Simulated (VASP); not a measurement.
# LaGa3Pd2 (P6/mmm) in VASP: single point with r2SCAN

Aim: the single point of LaGa3Pd2 with r2SCAN.

Program: VASP 6.6.1. These are calculated values, not measurements. Logs are shortened: lines on timing, memory, paths and dates and some standing lists are left out, and cuts for length are marked.

## (1) The cell of the first run

Symmetry: P6/mmm, No. 191, hexagonal system. The conventional cell has a = 5.432 Å, b = 5.432 Å, c = 4.303 Å, α = 90.00°, β = 90.00°, γ = 120.00°. La (site symmetry 6/mmm) has 6 Pd at 3.14 Å and 12 Ga at 3.46 Å within 4.1 Å. Ga (site symmetry mmm) has 4 Pd at 2.66 Å and 4 Ga at 2.72 Å and 4 La at 3.46 Å within 3.5 Å. Pd (site symmetry -6m2) has 6 Ga at 2.66 Å and 3 La at 3.14 Å and 3 Pd at 3.14 Å within 3.5 Å.

## (2) Single point, r2SCAN

Input file POSCAR:

```
LaGa3Pd2
1.0
    5.4324385483      0.0000000000      0.0000000000
   -2.7162192741      4.7046297873      0.0000000000
    0.0000000000      0.0000000000      4.3025812288
La Ga Pd
1 3 2
Direct
    0.0000000000      0.0000000000      0.0000000000
    0.5000000000      0.0000000000      0.5000000000
    0.5000000000      0.5000000000      0.5000000000
    0.0000000000      0.5000000000      0.5000000000
    0.3333333333      0.6666666667      0.0000000000
    0.6666666667      0.3333333333      0.0000000000
```

Input file INCAR.step1:

```
ALGO     = Normal         # electronic algorithm
EDIFF    = 1E-5           # SCF threshold, eV
ENCUT    = 550            # plane-wave cutoff, eV
GGA      = PE             # functional
GGA_COMPAT= F            
ISMEAR   = 0              # smearing method
LASPH    = T              # aspherical terms in the spheres
LCHARG   = F              # write CHGCAR
LMAXMIX  = 6              # l up to which the mixer works
LREAL    = F              # projectors in reciprocal space
LWAVE    = T              # write WAVECAR
NBANDS   = 44             # bands
NELM     = 200            # most SCF steps
PREC     = Accurate       # precision mode
SIGMA    = 0.05           # smearing width, eV
```

Input file INCAR.step2:

```
ALGO     = Normal         # electronic algorithm
EDIFF    = 1E-6           # SCF threshold, eV
ENCUT    = 550            # plane-wave cutoff, eV
GGA_COMPAT= F            
ISIF     = 2              # what is computed and relaxed
ISMEAR   = 0              # smearing method
ISTART   = 1            
LASPH    = T              # aspherical terms in the spheres
LCHARG   = T              # write CHGCAR
LELF     = T              # ELF
LMAXMIX  = 6              # l up to which the mixer works
LMIXTAU  = T            
LREAL    = F              # projectors in reciprocal space
LVHAR    = T            
LWAVE    = F              # write WAVECAR
METAGGA  = R2SCAN         # meta-GGA
NBANDS   = 44             # bands
NELM     = 200            # most SCF steps
PREC     = Accurate       # precision mode
SIGMA    = 0.05           # smearing width, eV
```

Input file KPOINTS:

```
k-points
0
Gamma
  11 11 10
```

Potentials or basis: VASP PAW PBE potentials, release 64 (La, Ga_d, Pd).

Launch:

```console
$ cat potpaw_PBE.64/La/POTCAR potpaw_PBE.64/Ga_d/POTCAR potpaw_PBE.64/Pd/POTCAR > POTCAR
$ cp INCAR.step1 INCAR
$ mpirun -np 1 vasp_std > vasp.out
$ cp INCAR.step2 INCAR
$ mpirun -np 1 vasp_std > vasp.out
```

OUTCAR:

```text
EDIFF = 1E-6
   ENCUT = 550
   ISIF = 2
   ISMEAR = 0
   ISTART = 1
   LASPH = T
   LREAL = F
   METAGGA = R2SCAN
   NELM = 200
   PREC = Accurate

 ion  position               nearest neighbor table
   1  0.000  0.000  0.000-   5 3.14   6 3.14   5 3.14   6 3.14   6 3.14   5 3.14
   2  0.500  0.000  0.500-   5 2.66   6 2.66   5 2.66   6 2.66   3 2.72   3 2.72   4 2.72   4 2.72

   3  0.500  0.500  0.500-   5 2.66   6 2.66   5 2.66   6 2.66   2 2.72   2 2.72   4 2.72   4 2.72

   4  0.000  0.500  0.500-   5 2.66   6 2.66   5 2.66   6 2.66   3 2.72   3 2.72   2 2.72   2 2.72

   5  0.333  0.667  0.000-   2 2.66   2 2.66   4 2.66   4 2.66   3 2.66   3 2.66   1 3.14   6 3.14
                             6 3.14   1 3.14   1 3.14   6 3.14
   6  0.667  0.333  0.000-   2 2.66   2 2.66   4 2.66   4 2.66   3 2.66   3 2.66   1 3.14   5 3.14
                             5 3.14   1 3.14   1 3.14   5 3.14

  LATTYP: Found a hexagonal cell.
 ALAT       =     5.4324385483
 C/A-ratio  =     0.7920165485

  Lattice vectors:

 A1 = (   5.4324385483,   0.0000000000,   0.0000000000)
 A2 = (  -2.7162192741,   4.7046297873,   0.0000000000)
 A3 = (   0.0000000000,   0.0000000000,   4.3025812288)

Analysis of symmetry for initial positions (statically):
=====================================================================
 Subroutine PRICEL returns:
 Original cell was already a primitive cell.

 Routine SETGRP: Setting up the symmetry group for a
 hexagonal supercell.

 Subroutine GETGRP returns: Found 24 space group operations
 (whereof 24 operations were pure point group operations)
 out of a pool of 24 trial point group operations.

The static configuration has the point symmetry D_6h.

Analysis of symmetry for dynamics (positions and initial velocities):
=====================================================================
 Subroutine PRICEL returns:
 Original cell was already a primitive cell.

 Routine SETGRP: Setting up the symmetry group for a
 hexagonal supercell.

 Subroutine GETGRP returns: Found 24 space group operations
 (whereof 24 operations were pure point group operations)
 out of a pool of 24 trial point group operations.

The dynamic configuration has the point symmetry D_6h.

 Subroutine INISYM returns: Found 24 space group operations
 (whereof 24 operations are pure point group operations),
 and found     1 'primitive' translations

----------------------------------------------------------------------------------------

                                     Primitive cell

  volume of cell :     109.9637

  direct lattice vectors                    reciprocal lattice vectors
     5.432438548  0.000000000  0.000000000     0.184079395  0.106278288  0.000000000
    -2.716219274  4.704629787  0.000000000     0.000000000  0.212556576  0.000000000
     0.000000000  0.000000000  4.302581229     0.000000000  0.000000000  0.232418622

  length of vectors
     5.432438548  5.432438548  4.302581229     0.212556576  0.212556576  0.232418622

  position of ions in fractional coordinates (direct lattice)
     0.000000000  0.000000000  0.000000000
     0.500000000  0.000000000  0.500000000
     0.500000000  0.500000000  0.500000000
     0.000000000  0.500000000  0.500000000
     0.333333333  0.666666667  0.000000000
     0.666666667  0.333333333  0.000000000

  ion indices of the primitive-cell ions
   primitive index   ion index
                 1           1
                 2           2
                 3           3
                 4           4
                 5           5
                 6           6

----------------------------------------------------------------------------------------

 KPOINTS: k-points

Automatic generation of k-mesh.
 Grid dimensions read from file:
 generate k-points for:   11   11   10

 Generating k-lattice:

  Cartesian coordinates                     Fractional coordinates (reciprocal lattice)
     0.016734490  0.009661663  0.000000000     0.090909091  0.000000000  0.000000000
     0.000000000  0.019323325  0.000000000     0.000000000  0.090909091  0.000000000
     0.000000000  0.000000000  0.023241862     0.000000000  0.000000000  0.100000000

  Length of vectors
     0.019323325  0.019323325  0.023241862

  Shift w.r.t. Gamma in fractional coordinates (k-lattice)
     0.000000000  0.000000000  0.000000000

 Subroutine IBZKPT returns following result:
 ===========================================

 Found     96 irreducible k-points:

 Following reciprocal coordinates:
            Coordinates               Weight
  0.000000  0.000000  0.000000      1.000000
  0.090909 -0.000000  0.000000      6.000000
  0.181818  0.000000  0.000000      6.000000
  0.272727 -0.000000  0.000000      6.000000
  0.363636  0.000000  0.000000      6.000000
  0.454545 -0.000000  0.000000      6.000000
[... 16 lines left out ...]
  0.090909  0.090909  0.100000     12.000000
  0.181818  0.090909  0.100000     24.000000
 [... further k-points ...]
   k-points           NKPTS =     96   k-points in BZ     NKDIM =     96   number of bands    NBANDS=     44
   number of dos      NEDOS =    301   number of ions     NIONS =      6
   total plane-waves  NPLWV =  63504
   dimension x,y,z NGX =    42 NGY =   42 NGZ =   36
   dimension x,y,z NGXF=    84 NGYF=   84 NGZF=   72
   ions per type =               1   3   2
   NGX,Y,Z   is equivalent  to a cutoff of  12.85, 12.85, 13.91 a.u.
   NGXF,Y,Z  is equivalent  to a cutoff of  25.71, 25.71, 27.82 a.u.
 SYSTEM =  unknown system
   PREC   = accura    normal or accurate (medium, high low for compatibility)
   ISTART =      1    job   : 0-new  1-cont  2-samecut
   ICHARG =      0    charge: 1-file 2-atom 10-const
   ISPIN  =      1    spin polarized calculation?
   LNONCOLLINEAR =      F non collinear calculations
   LSORBIT =      F    spin-orbit coupling
   LASPH  =      T    aspherical Exc in radial PAW
   ENCUT  =  550.0 eV  40.42 Ry    6.36 a.u.  10.39 10.39  8.23*2*pi/ulx,y,z
   NELM   =    200;   NELMIN=  2; NELMDL=  0     # of ELM steps
   EDIFF  = 0.1E-05   stopping-criterion for ELM
   LREAL  =      F    real-space projection
   EDIFFG = 0.1E-04   stopping-criterion for IOM
   NSW    =      0    number of steps for IOM
   IBRION =     -1    ionic relax: 0-MD 1-quasi-New 2-CG
   NFREE  =      0    steps in history (QN), initial steepest desc. (CG)
   ISIF   =      2    stress and relaxation
   ISYM   =      2    0-nonsym 1-usesym 2-fastsym
   POTIM  = 0.5000    time-step for ionic-motion
   TEBEG  =    0.0;   TEEND  =   0.0 temperature during run
   PSTRESS=    0.0 pullay stress
   NELECT =      70.0000    total number of electrons
   NUPDOWN=      -1.0000    fix difference up-down
   EMIN   =  10.00;   EMAX   =-10.00  energy-range for DOS
   EFERMI =   0.00;   METHOD = LEGACY
   ISMEAR =     0;   SIGMA  =   0.05  broadening in eV -4-tet -1-fermi 0-gaus
   EFERMI_NEDOS =   21; number of points for ismear=-14 and -15
   IALGO  =     38    algorithm
   IMIX   =      4    mixing-type and parameters
     AMIX     =   0.40;   BMIX     =  1.00
     AMIX_MAG =   1.60;   BMIX_MAG =  1.00
  volume/ion in A,a.u.               =      18.33       123.68
  Fermi-wavevector in a.u.,A,eV,Ry     =   1.408287  2.661276 26.984044  1.983271
  Thomas-Fermi vector in A             =   2.530460
   LORBIT       =      0    0 simple, 1 ext, 2 COOP (PROOUT), +10 PAW based schemes
   METAGGA = R2SCAN    functional components
   LHFCALC =     F    Hartree Fock is set to
   AEXX    =    0.0000 exact exchange contribution
   IVDW    =     0    specifies the selected vdW correction
   LEPSILON=     F    determine dielectric tensor
   LRPA    =     F    only Hartree local field effects (RPA)
 non-spin polarized calculation
 Gauss-broadening in eV      SIGMA  =   0.05
  energy-cutoff  :      550.00
  volume of cell :      109.96
 maximum number of plane-waves:      3263
 NGX is ok and might be reduce to    42
   NGX = 21   NGY = 21   NGZ = 17

 number of electron      70.0000037 magnetization

 Free energy of the ion-electron system (eV)
  ---------------------------------------------------
  ext. energy  EPLUGINS =         0.00000000
  ---------------------------------------------------
  free energy    TOTEN  =      -114.81999172 eV

  energy without entropy =     -114.81728632  energy(sigma->0) =     -114.81863902

 E-fermi :   8.3730     XC(G=0): -12.7040

 val. band max:        8.3647473844   @ k =   0.2727  -0.0000   0.4000
 cond. band min:       8.3744043376   @ k =   0.3636   0.1818   0.0000
 fundamental gap:      0.0096569533
 Fermi energy:         8.3730491118

 k-point     1 :       0.0000    0.0000    0.0000
  band No.  band energies     occupation
      1     -25.2227      2.00000
      2      -8.6144      2.00000
      3      -8.6144      2.00000
      4      -8.4639      2.00000
      5      -7.2286      2.00000
      6      -7.0904      2.00000
[... 36 lines left out ...]
     43      11.3243      0.00000
     44      11.4008      0.00000

 k-point     2 :       0.0909   -0.0000    0.0000
  band No.  band energies     occupation
      1     -25.2224      2.00000
      2      -8.6218      2.00000
      3      -8.6150      2.00000
      4      -8.4656      2.00000
      5      -7.2190      2.00000
      6      -7.0882      2.00000
[... 36 lines left out ...]
     43      11.3157      0.00000
     44      11.3340      0.00000

 k-point     3 :       0.1818    0.0000    0.0000
  band No.  band energies     occupation
      1     -25.2218      2.00000
      2      -8.6412      2.00000
      3      -8.6164      2.00000
      4      -8.4702      2.00000
      5      -7.1923      2.00000
      6      -7.0810      2.00000
[... 36 lines left out ...]
     43      11.2899      0.00000
     44      11.3673      0.00000

 k-point     4 :       0.2727   -0.0000    0.0000
  band No.  band energies     occupation
      1     -25.2211      2.00000
      2      -8.6658      2.00000
      3      -8.6184      2.00000
      4      -8.4762      2.00000
      5      -7.1560      2.00000
      6      -7.0661      2.00000
[... 882 lines left out ...]
     43      11.2671      0.00000
     44      11.4237      0.00000

 k-point    23 :       0.0909    0.0909    0.1000
  band No.  band energies     occupation
      1     -25.2207      2.00000
      2      -8.6334      2.00000
      3      -8.6158      2.00000
      4      -8.4978      2.00000
      5      -7.1982      2.00000
      6      -7.0838      2.00000
[... 36 lines left out ...]
     43      11.2771      0.00000
     44      11.3757      0.00000

 k-point    24 :       0.1818    0.0909    0.1000
  band No.  band energies     occupation
      1     -25.2200      2.00000
      2      -8.6526      2.00000
      3      -8.6180      2.00000
      4      -8.5013      2.00000
      5      -7.1656      2.00000
      6      -7.0747      2.00000
[... 36 lines left out ...]
     43      11.2772      0.00000
     44      11.3347      0.00000

 [... further k-points ...]
[... 5 lines left out ...]
  --------------------------------------------------------------------------------------
  -------------------------------------------------------------------------------------
  Total        0.0987525      0.0987525      0.1331314      0.0000000     -0.0000000      0.0000000
  in kB        1.4388298      1.4388298      1.9397321      0.0000000     -0.0000000      0.0000000
  external PRESSURE =       1.6057972 kB  Pullay stress =       0.0000000 kB

 VOLUME and BASIS-vectors are now :
 -----------------------------------------------------------------------------
  energy-cutoff  :      550.00
  volume of cell :      109.96
      direct lattice vectors                 reciprocal lattice vectors
     5.432438548  0.000000000  0.000000000     0.184079395  0.106278288  0.000000000
    -2.716219274  4.704629787  0.000000000     0.000000000  0.212556576  0.000000000
     0.000000000  0.000000000  4.302581229     0.000000000  0.000000000  0.232418622

 POSITION                                       TOTAL-FORCE (eV/Angst)
 -----------------------------------------------------------------------------------
      0.00000      0.00000      0.00000         0.000000      0.000000      0.000000
      2.71622      0.00000      2.15129         0.000000      0.000000      0.000000
      1.35811      2.35231      2.15129         0.000000      0.000000      0.000000
     -1.35811      2.35231      2.15129         0.000000      0.000000      0.000000
     -0.00000      3.13642      0.00000        -0.000000     -0.000000      0.000000
      2.71622      1.56821      0.00000         0.000000      0.000000      0.000000
 -----------------------------------------------------------------------------------
    total drift:                                0.000000      0.000000      0.000000

  FREE ENERGIE OF THE ION-ELECTRON SYSTEM (eV)
  ---------------------------------------------------
  free  energy   TOTEN  =      -114.8199917201 eV

  energy  without entropy=     -114.8172863189  energy(sigma->0) =     -114.81863902
```

Wall time 22 min (1 thread of AMD EPYC 9R45 (Zen 5), shared host); peak memory 0.6 GiB.

Results:

```
Free energy            : -114.8200 eV
Pressure               : 0.2 GPa
Band gap on the k mesh : zero (bands 35 and 36 overlap by 2.14 eV)
```

Levels at points of the mesh, in eV from the Fermi level:
| k point | band 33 | band 34 | band 35 | band 36 | band 37 | band 38 |
| --- | --- | --- | --- | --- | --- | --- |
| (0.00, 0.00, 0.00) | -1.26 | -0.68 | -0.63 | -0.63 | -0.12 | 2.72 |
| (0.00, 0.00, 0.50) | -0.72 | -0.72 | -0.70 | -0.70 | 0.56 | 0.56 |

Caveat: the PAW data sets were made with another functional, which shifts forces and pressure a little; spin-orbit coupling is left out, which moves the levels of the heavy elements.
